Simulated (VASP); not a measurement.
# HfRu in VASP: further runs, part 3 of 3

VASP 6.6.1. The steps go on from the part before.

## 6. Electric field gradients, PBEsol (zz strain of -1 %)

Input file INCAR:

```
SYSTEM = HfRu
PREC     = Accurate       ! precision mode
ENCUT    = 520            ! plane-wave cutoff, eV
EDIFF    = 1E-8           ! SCF threshold, eV
ISMEAR   = -1             ! smearing method
SIGMA    = 0.08           ! smearing width, eV
LREAL    = .FALSE.        ! projectors in reciprocal space
LASPH    = .TRUE.         ! aspherical terms in the spheres
NELM     = 80             ! most SCF steps
ALGO     = Normal         ! electronic algorithm
ISIF     = 2              ! what is computed and relaxed
LWAVE    = .FALSE.        ! write WAVECAR
LCHARG   = .FALSE.        ! write CHGCAR
GGA      = PS             ! functional
LEFG     = .TRUE.       
NBANDS   = 19             ! bands
```

Input file KPOINTS:

```
Automatic mesh
0
G
  11 11 11
  0 0 0
```

Input file POSCAR:

```
HfRu
1.0
    3.2250000000      0.0000000000      0.0000000000
    0.0000000000      3.2250000000      0.0000000000
    0.0000000000      0.0000000000      3.1927500000
Hf Ru
1 1
Direct
    0.0000000000      0.0000000000      0.0000000000
    0.5000000000      0.5000000000      0.5000000000
```

Potentials or basis: VASP PAW PBE potentials, release 64 (Hf_pv, Ru_pv).

On the command line:

```bash
cat potpaw_PBE.64/Hf_pv/POTCAR potpaw_PBE.64/Ru_pv/POTCAR > POTCAR
mpirun -np 1 vasp_std > vasp.out
```

OUTCAR:

```text
SYSTEM = HfRu
   PREC = Accurate
   ENCUT = 520
   EDIFF = 1E-8
   ISMEAR = -1
   LREAL = .FALSE.
   LASPH = .TRUE.
   NELM = 80
   ISIF = 2
   GGA = PS

 ion  position               nearest neighbor table
   1  0.000  0.000  0.000-   2 2.78   2 2.78   2 2.78   2 2.78   2 2.78   2 2.78   2 2.78   2 2.78

   2  0.500  0.500  0.500-   1 2.78   1 2.78   1 2.78   1 2.78   1 2.78   1 2.78   1 2.78   1 2.78

  LATTYP: Found a simple tetragonal cell.
 ALAT       =     3.2250000000
 C/A-ratio  =     0.9900000000

  Lattice vectors:

 A1 = (   3.2250000000,   0.0000000000,   0.0000000000)
[... 742 lines left out ...]
  free  energy   TOTEN  =       -22.2508249736 eV

  energy  without entropy=      -22.2401810399  energy(sigma->0) =      -22.24550301

 Electric field gradients (V/A^2)
---------------------------------------------------------------------
 ion       V_xx      V_yy      V_zz      V_xy      V_xz      V_yz
---------------------------------------------------------------------
   1      -0.441    -0.441     0.881    -0.000    -0.000    -0.000
   2       5.574     5.574   -11.148     0.000    -0.000     0.000
---------------------------------------------------------------------

 Electric field gradients after diagonalization (V/A^2)
 (convention: |V_zz| > |V_xx| > |V_yy|)
----------------------------------------------------------------------
 ion       V_xx      V_yy      V_zz     asymmetry (V_yy - V_xx)/ V_zz
----------------------------------------------------------------------
   1      -0.441    -0.441     0.881       0.000
   2       5.574     5.574   -11.148       0.000
----------------------------------------------------------------------

           NMR quadrupolar parameters

 Cq : quadrupolar parameter    Cq=e*Q*V_zz/h
 eta: asymmetry parameters     (V_yy - V_xx)/ V_zz
 Q  : nuclear electric quadrupole moment in mb (millibarn)
----------------------------------------------------------------------
 ion       Cq(MHz)       eta       Q (mb)
----------------------------------------------------------------------
   1       0.002       0.000       1.000
   2      -0.027       0.000       1.000
----------------------------------------------------------------------
```

stdout:

```text
POSCAR found type information on POSCAR HfRu
 POSCAR found :  2 types and       2 ions
 scaLAPACK will be used
 -----------------------------------------------------------------------------
|                                                                             |
|                                                                             |
|     You enforced a specific xc type in the INCAR file but a different       |
|     I HOPE YOU KNOW WHAT YOU ARE DOING!                                     |
|                                                                             |
 -----------------------------------------------------------------------------

 LDA part: xc-table for (Slater+PW92), standard interpolation
 POSCAR, INCAR and KPOINTS ok, starting setup
 FFT: planning ... GRIDC
 FFT: planning ... GRID_SOFT
 FFT: planning ... GRID
 WAVECAR not read
 entering main loop
ion   1

ion   2
```

Run time: 23 s. Hardware: 1 thread of Intel Xeon 8481C, shared host; peak memory 0.2 GiB.

What came out:

```yaml
Free_energy: -22.2508 eV
Pressure: -2.1 GPa
Band_gap_on_the_k_mesh: zero (bands 12 and 13 overlap by 1.37 eV)
Largest_electric_field_gradient_by_atom: Hf +0.9; Ru -11.1 V/Å²
```

Levels at points of the mesh, in eV from the Fermi level:
```
           k point  band 8  band 9  band 10  band 11  band 12  band 13  band 14  band 15  band 16  band 17
(0.00, 0.00, 0.00)   -5.01   -4.98    -1.65    -1.56    -1.56     2.12     2.26     5.85     5.85     5.85
```

Electric field gradients, principal values (V/Å²):
| atom | least | middle | greatest (by size) |
| --- | --- | --- | --- |
| 1 Hf | -0.441 | -0.441 | 0.881 |
| 2 Ru | 5.574 | 5.574 | -11.148 |

Caveat: the cell differs from its parent crystal (zz strain of -1 %); without QUAD_EFG the Cq values of the log hold for a quadrupole moment of 1 mb, not for the nuclei; the PAW data sets were made with another functional, which shifts forces and pressure a little; spin-orbit coupling is left out, which moves the levels of the heavy elements.

## 7. Overview

| cell | cutoff (eV) | gap on the mesh (eV) | pressure (GPa) |
| --- | --- | --- | --- |
| a = 3.225 Å, angles 88.8°, 2 atoms | 400 | none | -4.3 |
| a = 3.193, b = 3.193, c = 3.225 Å, 2 atoms | 520 | none | 0.0 |
| a = 3.225, b = 3.225, c = 3.193 Å, 2 atoms | 520 | none | -2.1 |

Alike in all rows: task electric field gradients; level PBEsol; potentials or basis VASP PAW PBE potentials, release 64 (Hf_pv, Ru_pv); no spin polarisation; k mesh 11 × 11 × 11; smearing fermi-dirac 0.08 eV.

Caveats: the PAW data sets were made with another functional, which shifts forces and pressure a little; spin-orbit coupling is left out, which moves the levels of the heavy elements; the cell stands under tension (at least some runs).

Absolute energies hang on the potentials; compare differences alone.
